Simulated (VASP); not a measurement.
# Sound and unsound inputs on LaSiPt

Which changes to a sound input spoil a run on LaSiPt, which are harmless, and which give a warning? All runs use PBEsol. The start is a computed cell from the Materials Project.

Program: VASP 6.6.1. Level of theory: PBEsol; plane waves and PAW (La, Si, Pt). Results are calculated unless marked as measured.

### 1. Starting point

The structure is tetragonal, space group I4_1md (No. 109). Conventional cell: a = 4.270 Å, b = 4.270 Å, c = 14.611 Å, α = 90.00°, β = 90.00°, γ = 90.00°. Nearest to La lie 6 Pt at 3.19 to 3.28 Å and 6 Si at 3.24 to 3.27 Å. Si has 3 Pt at 2.45 Å and 6 La at 3.24 to 3.27 Å nearest. Pt has 3 Si at 2.45 Å and 6 La at 3.19 to 3.28 Å nearest. Farther neighbours are not listed.

### 2. Reference run

A single point gives energy, forces and stress at these settings. PBEsol restores the gradient expansion of exchange and is tuned for the cells of solids.

Contents of INCAR:

```
SYSTEM = LaSiPt
PREC = Accurate
ENCUT = 400
EDIFF = 1E-06
NELM = 100
ISMEAR = -1
SIGMA = 0.05
LREAL = .FALSE.
ALGO = Normal
GGA = PS
NBANDS = 31
LASPH = .TRUE.
LORBIT = 11
LWAVE = .FALSE.
LCHARG = .FALSE.
KPAR = 4
ISIF = 2
```

Contents of POSCAR:

```
LaSiPt
1.0
    0.0000000000     -4.2697249800      0.0000000000
   -4.2697249800      0.0000000000      0.0000000000
    2.1348624900     -2.1348624900     -7.3056382500
La Si Pt
2 2 2
Direct
    0.3299641300      0.6700358700      0.3400717400
    0.0799641300      0.4200358700      0.8400717400
    0.7496257600      0.2503742400      0.5007484800
    0.4996257600      0.0003742400      0.0007484800
    0.9174091100      0.0825908900      0.1651817800
    0.6674091100      0.8325908900      0.6651817800
```

Contents of KPOINTS:

```
Automatic mesh
0
Gamma
6 6 6
0 0 0
```

Potentials, in the order of the species: La, Si and Pt (PBE family, release 64).

Command:

```sh
> mpirun -np 4 vasp_std
```

The program printed:

```text
[banner, memory and clock lines left out]
running    4 mpi-ranks, on    1 nodes
 distrk:  each k-point on    1 cores,    4 groups
 distr:  one band on    1 cores,    1 groups

 POSCAR found type information on POSCAR LaSiPt
 POSCAR found :  3 types and       6 ions
|                                                                             |
|               ----> ADVICE to this user running VASP <----                  |
|                                                                             |
|     You enforced a specific xc type in the INCAR file but a different       |
|     [... a line on the potential file left out ...]
|     I HOPE YOU KNOW WHAT YOU ARE DOING!                                     |
|                                                                             |

 LDA part: xc-table for (Slater+PW92), standard interpolation
 POSCAR, INCAR and KPOINTS ok, starting setup
 FFT: planning ... GRIDC
 FFT: planning ... GRID_SOFT
 FFT: planning ... GRID
 WAVECAR not read
 entering main loop
       N       E                     dE             d eps       ncg     rms          rms(c)
DAV:   1     0.434154538548E+03    0.43415E+03   -0.16201E+04  1860   0.180E+03
DAV:   2     0.671412158829E+02   -0.36701E+03   -0.35489E+03  2388   0.335E+02
DAV:   3    -0.244494668414E+02   -0.91591E+02   -0.88599E+02  2950   0.163E+02
DAV:   4    -0.431430838107E+02   -0.18694E+02   -0.17472E+02  3584   0.646E+01
DAV:   5    -0.450470862176E+02   -0.19040E+01   -0.18405E+01  3128   0.228E+01    0.147E+01
DAV:   6    -0.436600824345E+02    0.13870E+01   -0.27709E+01  3128   0.287E+01    0.570E+00
DAV:   7    -0.430818850398E+02    0.57820E+00   -0.52611E+00  3056   0.166E+01    0.343E+00
DAV:   8    -0.430724266500E+02    0.94584E-02   -0.80114E-01  3552   0.458E+00    0.156E+00
DAV:   9    -0.430314464322E+02    0.40980E-01   -0.25271E-01  3112   0.314E+00    0.326E-01
DAV:  10    -0.430318577783E+02   -0.41135E-03   -0.15732E-02  3336   0.868E-01    0.169E-01
DAV:  11    -0.430319837010E+02   -0.12592E-03   -0.17551E-03  3648   0.270E-01    0.686E-02
DAV:  12    -0.430320617412E+02   -0.78040E-04   -0.29865E-04  3616   0.100E-01    0.280E-02
DAV:  13    -0.430320798475E+02   -0.18106E-04   -0.14566E-04  3720   0.748E-02    0.162E-02
DAV:  14    -0.430320864380E+02   -0.65904E-05   -0.58821E-05  3602   0.413E-02    0.696E-03
DAV:  15    -0.430320881205E+02   -0.16826E-05   -0.16425E-05  3528   0.213E-02    0.341E-03
DAV:  16    -0.430320876566E+02    0.46397E-06   -0.12632E-06  1648   0.991E-03
   1 F= -.43032088E+02 E0= -.43017290E+02  d E =-.295952E-01
```

Run time: 45 s. Hardware: 4 MPI ranks of AMD EPYC 7R43, shared host; peak memory 0.91 GiB.

The logs omit lines about the potential files and the build; timing stands in the text.

Parts of OUTCAR (step 2):

```text
ion  position               nearest neighbor table
   1  0.330  0.670  0.340-   6 3.19   6 3.19   3 3.24   3 3.24   3 3.24   3 3.24   4 3.27   4 3.27
                             5 3.28   5 3.28   5 3.28   5 3.28
   2  0.080  0.420  0.840-   5 3.19   5 3.19   4 3.24   4 3.24   4 3.24   4 3.24   3 3.27   3 3.27
                             6 3.28   6 3.28   6 3.28   6 3.28
   3  0.750  0.250  0.501-   6 2.45   6 2.45   5 2.45   1 3.24   1 3.24   1 3.24   1 3.24   2 3.27
                             2 3.27
   4  0.500  0.000  0.001-   5 2.45   5 2.45   6 2.45   2 3.24   2 3.24   2 3.24   2 3.24   1 3.27
                             1 3.27
   5  0.917  0.083  0.165-   4 2.45   4 2.45   3 2.45   2 3.19   2 3.19   1 3.28   1 3.28   1 3.28
                             1 3.28
   6  0.667  0.833  0.665-   3 2.45   3 2.45   4 2.45   1 3.19   1 3.19   2 3.28   2 3.28   2 3.28
                             2 3.28

  LATTYP: Found a body centered tetragonal cell.
 ALAT       =     4.2697249800
 C/A-ratio  =     3.4220650202

 Subroutine GETGRP returns: Found  8 space group operations
 (whereof  4 operations were pure point group operations)

The static configuration has the point symmetry C_2v.
 The point group associated with its full space group is C_4v.

 Found     30 irreducible k-points:

   k-points           NKPTS =     30   k-points in BZ     NKDIM =     30   number of bands    NBANDS=     31

   dimension x,y,z NGX =    28 NGY =   28 NGZ =   54
   dimension x,y,z NGXF=    56 NGYF=   56 NGZF=  108

   ENCUT  =  400.0 eV  29.40 Ry    5.42 a.u.   6.96  6.96 12.89*2*pi/ulx,y,z

   NELECT =      50.0000    total number of electrons

 k-points in reciprocal lattice and weights: Automatic mesh
   0.00000000  0.00000000  0.00000000       0.005
   0.16666667  0.00000000  0.00000000       0.037
   0.33333333  0.00000000  0.00000000       0.037
   0.50000000  0.00000000  0.00000000       0.019
   0.16666667  0.16666667  0.00000000       0.019
   0.33333333  0.16666667  0.00000000       0.074
   0.50000000  0.16666667  0.00000000       0.074
  -0.33333333  0.16666667 -0.00000000       0.074
  -0.16666667  0.16666667 -0.00000000       0.037
[...]
-0.16666667  0.16666667  0.33333333       0.019
   0.00000000  0.00000000  0.50000000       0.005

 average (electrostatic) potential at core
       1 -95.0769       2 -95.0769       3 -80.0610       4 -80.0610       5 -65.3278
       6 -65.3278

 E-fermi :   8.6515

 k-point     1 :       0.0000    0.0000    0.0000
  band No.  band energies     occupation
    ...
     19       5.2052      2.00000
     20       5.4122      2.00000
     21       5.7686      2.00000
     22       8.2195      1.99965
     23       8.2195      1.99965
     24       8.8498      0.03716
     25       8.9944      0.00210
     26       8.9944      0.00210
     27       9.2164      0.00002
     28       9.3562      0.00000
    ...

 k-point     2 :       0.1667    0.0000    0.0000
  band No.  band energies     occupation
    ...
     20       5.4473      2.00000
     21       5.7705      2.00000
     22       7.3655      2.00000
     23       8.2151      1.99968
     24       8.3271      1.99696
     25       8.8487      0.03800
     26       9.1472      0.00010
     27       9.5813      0.00000
     28       9.6572      0.00000
     29      10.6685      0.00000
    ...

 k-point     3 :       0.3333    0.0000    0.0000
  band No.  band energies     occupation
    ...
     21       6.0694      2.00000
     22       6.2095      2.00000
     23       7.7994      2.00000
     24       7.9230      2.00000
     25       8.7013      0.53917
     26       9.0900      0.00031
     27       9.6508      0.00000
     28      10.0281      0.00000
     29      10.6601      0.00000
     30      10.6964      0.00000
    ...

  Total       -2.6058805     -2.6058805     -2.8531545      0.0000000      0.0000000      0.0000000
  in kB      -31.3478032    -31.3478032    -34.3224196      0.0000000      0.0000000      0.0000000
  external PRESSURE =     -32.3393420 kB  Pullay stress =       0.0000000 kB

  energy-cutoff  :      400.00
  volume of cell :      133.19
      direct lattice vectors                 reciprocal lattice vectors
     0.000000000 -4.269724980  0.000000000     0.000000000 -0.234207122  0.068440290
    -4.269724980  0.000000000  0.000000000    -0.234207122  0.000000000 -0.068440290
     2.134862490 -2.134862490 -7.305638250     0.000000000  0.000000000 -0.136880580

 POSITION                                       TOTAL-FORCE (eV/Angst)
 -----------------------------------------------------------------------------------
     -2.13486     -2.13486     -2.48444        -0.000000      0.000000     -0.039956
      0.00000     -2.13486     -6.13726        -0.000000      0.000000     -0.039956
      0.00000     -4.26972     -3.65829         0.000000     -0.000000      0.017146
      0.00000     -2.13486     -0.00547         0.000000     -0.000000      0.017146
      0.00000     -4.26972     -1.20676         0.000000     -0.000000      0.022810
     -2.13486     -4.26972     -4.85958         0.000000     -0.000000      0.022810
 -----------------------------------------------------------------------------------
    total drift:                               -0.000018      0.000018     -0.000192

  FREE ENERGIE OF THE ION-ELECTRON SYSTEM (eV)
  ---------------------------------------------------
  free  energy   TOTEN  =       -43.0320876566 eV

  energy  without entropy=      -43.0024924681  energy(sigma->0) =      -43.01729006

 total charge
# of ion       s       p       d       f       tot
--------------------------------------------------
    1        2.042   5.636   0.683   0.138   8.499
    2        2.042   5.636   0.683   0.138   8.499
    3        0.762   0.868   0.000   0.000   1.630
    4        0.762   0.868   0.000   0.000   1.630
    5        0.777   0.581   8.101   0.000   9.458
    6        0.777   0.581   8.101   0.000   9.458
--------------------------------------------------
tot          7.161  14.169  17.568   0.277  39.175

[... 3 further parts left out ...]
```

The k-mesh is coarse for a metal. The PAW data sets were made with PBE, which is usual practice but a small mismatch for other functionals. At this level the cell is under a tension of 3.2 GPa, so at these settings it is away from equilibrium.

This step gave:

```yaml
scf_cycles: 16
electrons: 50
bands: 31
irreducible_k_points: 30
symmetry_operations: 8
free_energy_toten: -43.03 eV
energy_at_zero_smearing: -43.02 eV
fermi_energy: 8.652 eV
pressure: -3.234 GPa
metallic: yes
```

The pressure is -3.23 GPa and the largest force 0.040 eV/Å, so the cell is not at a minimum at these settings.

### 3. Self-consistent run (PBEsol), changed input

A single point gives energy, forces and stress at these settings. Some settings are moved from the usual, to see what they do.

Edit INCAR of step 2 so:

```diff
@@ -7,3 +7,3 @@
 SIGMA = 0.05
-LREAL = .FALSE.
+LREAL = On
 ALGO = Normal
@@ -17 +17,2 @@
 ISIF = 2
+KSPACING = 0.25
```

POSCAR is that of step 2.

Command:

```sh
> mpirun -np 4 vasp_std
```

The program printed:

```text
[banner, memory and clock lines left out]
running    4 mpi-ranks, on    1 nodes
 distrk:  each k-point on    1 cores,    4 groups
 distr:  one band on    1 cores,    1 groups

 POSCAR found type information on POSCAR LaSiPt
 POSCAR found :  3 types and       6 ions
|                                                                             |
|               ----> ADVICE to this user running VASP <----                  |
|                                                                             |
|     You have a (more or less) 'small supercell' and for smaller cells       |
|     it is recommended to use the reciprocal-space projection scheme!        |
|     The real-space optimization is not efficient for small cells and it     |
|     is also less accurate ...                                               |
|     Therefore, set LREAL=.FALSE. in the INCAR file.                         |
|                                                                             |

 [... a notice as in an earlier step ...]

 LDA part: xc-table for (Slater+PW92), standard interpolation
|                                                                             |
|           W    W    AA    RRRRR   N    N  II  N    N   GGGG   !!!           |
|           W    W   A  A   R    R  NN   N  II  NN   N  G    G  !!!           |
|           W    W  A    A  R    R  N N  N  II  N N  N  G       !!!           |
|           W WW W  AAAAAA  RRRRR   N  N N  II  N  N N  G  GGG   !            |
|           WW  WW  A    A  R   R   N   NN  II  N   NN  G    G                |
|           W    W  A    A  R    R  N    N  II  N    N   GGGG   !!!           |
|                                                                             |
|     Your reciprocal lattice and k-lattice belong to different lattice       |
|     classes:                                                                |
|                                                                             |
|        The reciprocal lattice is body-centered tetragonal,                  |
|        whereas your k-lattice is base-centered monoclinic.                  |
|                                                                             |
|     Results are often still useful ...                                      |
|                                                                             |

 INCAR ok, starting setup
 POSCAR ok, starting setup
 FFT: planning ... GRIDC
 FFT: planning ... GRID_SOFT
 FFT: planning ... GRID
 WAVECAR not read
 entering main loop
       N       E                     dE             d eps       ncg     rms          rms(c)
DAV:   1     0.431991096816E+03    0.43199E+03   -0.16264E+04  3728   0.179E+03
DAV:   2     0.677088732839E+02   -0.36428E+03   -0.35308E+03  4752   0.334E+02
DAV:   3    -0.236565891241E+02   -0.91365E+02   -0.88414E+02  5840   0.160E+02
DAV:   4    -0.426715747522E+02   -0.19015E+02   -0.17781E+02  7160   0.652E+01
DAV:   5    -0.444816217770E+02   -0.18100E+01   -0.17357E+01  6112   0.227E+01    0.124E+01
DAV:   6    -0.430982266481E+02    0.13834E+01   -0.27961E+01  6048   0.281E+01    0.828E+00
DAV:   7    -0.424916916790E+02    0.60653E+00   -0.48539E+00  6184   0.162E+01    0.310E+00
DAV:   8    -0.424659477334E+02    0.25744E-01   -0.96740E-01  6800   0.477E+00    0.149E+00
DAV:   9    -0.424234337343E+02    0.42514E-01   -0.21759E-01  6288   0.293E+00    0.368E-01
DAV:  10    -0.424239376451E+02   -0.50391E-03   -0.16205E-02  6824   0.876E-01    0.155E-01
DAV:  11    -0.424241170336E+02   -0.17939E-03   -0.10886E-03  7132   0.201E-01    0.579E-02
DAV:  12    -0.424241650465E+02   -0.48013E-04   -0.15896E-04  7232   0.718E-02    0.230E-02
DAV:  13    -0.424241788538E+02   -0.13807E-04   -0.89191E-05  7362   0.519E-02    0.112E-02
DAV:  14    -0.424241836347E+02   -0.47809E-05   -0.57679E-05  7024   0.424E-02    0.713E-03
DAV:  15    -0.424241828579E+02    0.77685E-06   -0.45435E-06  4570   0.177E-02
   1 F= -.42424183E+02 E0= -.42411300E+02  d E =-.257649E-01
```

Elapsed: 77 s, on 4 MPI ranks; peak memory 0.92 GiB; 5 min of CPU time.

Parts of OUTCAR (step 3):

```text
 Found     60 irreducible k-points:

   k-points           NKPTS =     60   k-points in BZ     NKDIM =     60   number of bands    NBANDS=     31

   NELECT =      50.0000    total number of electrons

 E-fermi :   8.5731

 k-point     1 :       0.0000    0.0000    0.0000
  band No.  band energies     occupation
    ...
     19       5.2710      2.00000
     20       5.4959      2.00000
     21       5.7978      2.00000
     22       8.1740      1.99932
     23       8.1751      1.99930
     24       8.8106      0.01716
     25       8.9353      0.00143
     26       8.9368      0.00139
     27       9.1344      0.00003
     28       9.3072      0.00000
    ...

 k-point     2 :       0.1429    0.0000    0.0000
  band No.  band energies     occupation
    ...
     20       5.4912      2.00000
     21       5.7839      2.00000
     22       7.4883      2.00000
     23       8.1752      1.99930
     24       8.3945      1.94538
     25       8.8075      0.01824
     26       9.0923      0.00006
     27       9.4727      0.00000
     28       9.5408      0.00000
     29      10.7437      0.00000
    ...

  Total       -3.2268591     -3.2268591     -2.0653833      0.0000000      0.0000000      0.0000000
  in kB      -38.8179517    -38.8179517    -24.8458172      0.0000000      0.0000000      0.0000000
  external PRESSURE =     -34.1605735 kB  Pullay stress =       0.0000000 kB

 POSITION                                       TOTAL-FORCE (eV/Angst)
 -----------------------------------------------------------------------------------
     -2.13486     -2.13486     -2.48444        -0.000000      0.000000     -0.237925
      0.00000     -2.13486     -6.13726        -0.000000      0.000000     -0.237925
      0.00000     -4.26972     -3.65829        -0.000000      0.000000     -0.242570
      0.00000     -2.13486     -0.00547        -0.000000      0.000000     -0.242570
      0.00000     -4.26972     -1.20676         0.000000     -0.000000      0.480495
     -2.13486     -4.26972     -4.85958         0.000000     -0.000000      0.480495
 -----------------------------------------------------------------------------------
    total drift:                               -0.000018      0.000018      1.328066

  FREE ENERGIE OF THE ION-ELECTRON SYSTEM (eV)
  ---------------------------------------------------
  free  energy   TOTEN  =       -42.4241828579 eV

  energy  without entropy=      -42.3984179877  energy(sigma->0) =      -42.41130042

 total charge
# of ion       s       p       d       f       tot
--------------------------------------------------
    1        2.001   5.564   0.564   0.117   8.245
    2        2.001   5.564   0.564   0.117   8.245
    3        0.760   0.867   0.000   0.000   1.627
    4        0.760   0.867   0.000   0.000   1.627
    5        0.738   0.485   7.917   0.000   9.140
    6        0.738   0.485   7.917   0.000   9.140
--------------------------------------------------
tot          6.998  13.833  16.961   0.233  38.025

[... 7 parts as in an earlier step ...]

[... 6 further parts left out ...]
```

The run converged; its settings lie outside those of the reference runs, so its numbers are set aside.

Against the sound run on this cell (reference run) the energy at zero smearing moves by +101.0 meV an atom and the pressure by -0.18 GPa.

Settings moved from the usual: LREAL = On and KSPACING = 0.25.

The mesh holds 60 irreducible points against 30.

### 4. A single point (PBEsol), changed input

This run is made with a changed input; what comes of it follows.

Contents of INCAR:

```
SYSTEM = LaSiPt
PREC = Accurate
ENCUT = 400
EDIFF = 1E-06
NELM = 50
ISMEAR = -1
SIGMA = 0.05
LREAL = .FALSE.
ALGO = Normal
GGA = PS
NBANDS = 31
LASPH = .TRUE.
LORBIT = 11
LWAVE = .FALSE.
LCHARG = .FALSE.
KPAR = 4
ISIF = 2
IMIX = 1
AMIX = 2
BMIX = 1E-04
```

POSCAR is that of step 3.

KPOINTS is that of step 2.

Command:

```sh
> mpirun -np 4 vasp_std
```

The program printed:

```text
[banner, memory and clock lines left out]
running    4 mpi-ranks, on    1 nodes
[...]
[... a notice as in an earlier step ...]

 LDA part: xc-table for (Slater+PW92), standard interpolation
 POSCAR, INCAR and KPOINTS ok, starting setup
[...]
entering main loop
       N       E                     dE             d eps       ncg     rms          rms(c)
[... 5 cycles as in an earlier step ...]
DAV:   6    -0.132481340213E+03   -0.87434E+02   -0.70089E+02  2624   0.166E+02    0.132E+02
DAV:   7    -0.194798454630E+04   -0.18155E+04   -0.17857E+04  2332   0.656E+02    0.366E+02
DAV:   8    -0.229166476026E+05   -0.20969E+05   -0.20306E+05  2485   0.768E+03    0.804E+02
DAV:   9    -0.543268874330E+05   -0.31410E+05   -0.30742E+05  3072   0.640E+03    0.131E+03
DAV:  10    -0.118507489784E+06   -0.64181E+05   -0.61302E+05  3080   0.521E+03    0.249E+03
DAV:  11    -0.191566928574E+06   -0.73059E+05   -0.71637E+05  3040   0.150E+04    0.369E+03
|                                                                             |
|     EEEEEEE  RRRRRR   RRRRRR   OOOOOOO  RRRRRR      ###     ###     ###     |
|     E        R     R  R     R  O     O  R     R     ###     ###     ###     |
|     E        R     R  R     R  O     O  R     R     ###     ###     ###     |
|     EEEEE    RRRRRR   RRRRRR   O     O  RRRRRR       #       #       #      |
|     E        R   R    R   R    O     O  R   R                               |
|     E        R    R   R    R   O     O  R    R      ###     ###     ###     |
|     EEEEEEE  R     R  R     R  OOOOOOO  R     R     ###     ###     ###     |
|                                                                             |
|     ERROR FEXCP: supplied Exchange-correletion table                        |
|      is too small, maximal index : 4272                                     |
|                                                                             |
|       ---->  I REFUSE TO CONTINUE WITH THIS SICK JOB ... BYE!!! <----       |
|                                                                             |

1
1
1
1
```

Run time: 31 s. Hardware: 4 MPI ranks.

The run ended with an error.

VASP's message: “ERROR FEXCP: supplied Exchange-correletion table is too small, maximal index : 4272”. No number of this run is used.

The fault in the input: mixing far too strong (IMIX = 1, AMIX = 2.0 and BMIX = 0.0001). Lower AMIX to 0.4 or under and return to the default mixer.

(Continued in part 2 of 3.)

[Lines on the potential files, build, host, timing and source positions are cut from VASP's logs without a mark.]

[Logs are printed without paths, hosts, clocks, repeated set-up lines and the standing remarks that a program may print on its own settings, such as how far it seeks lower states.]

[Hosts, paths, dates, database ids (printed as entryN), source tags and the programs' standing remarks are cut or masked in the printed files.]

[A measured line is paired with the nearest computed mode of its activity, which favours agreement.]

[In band tables of VASP the shares of atoms and orbitals are scaled to a sum of 1 inside the atoms' spheres.]
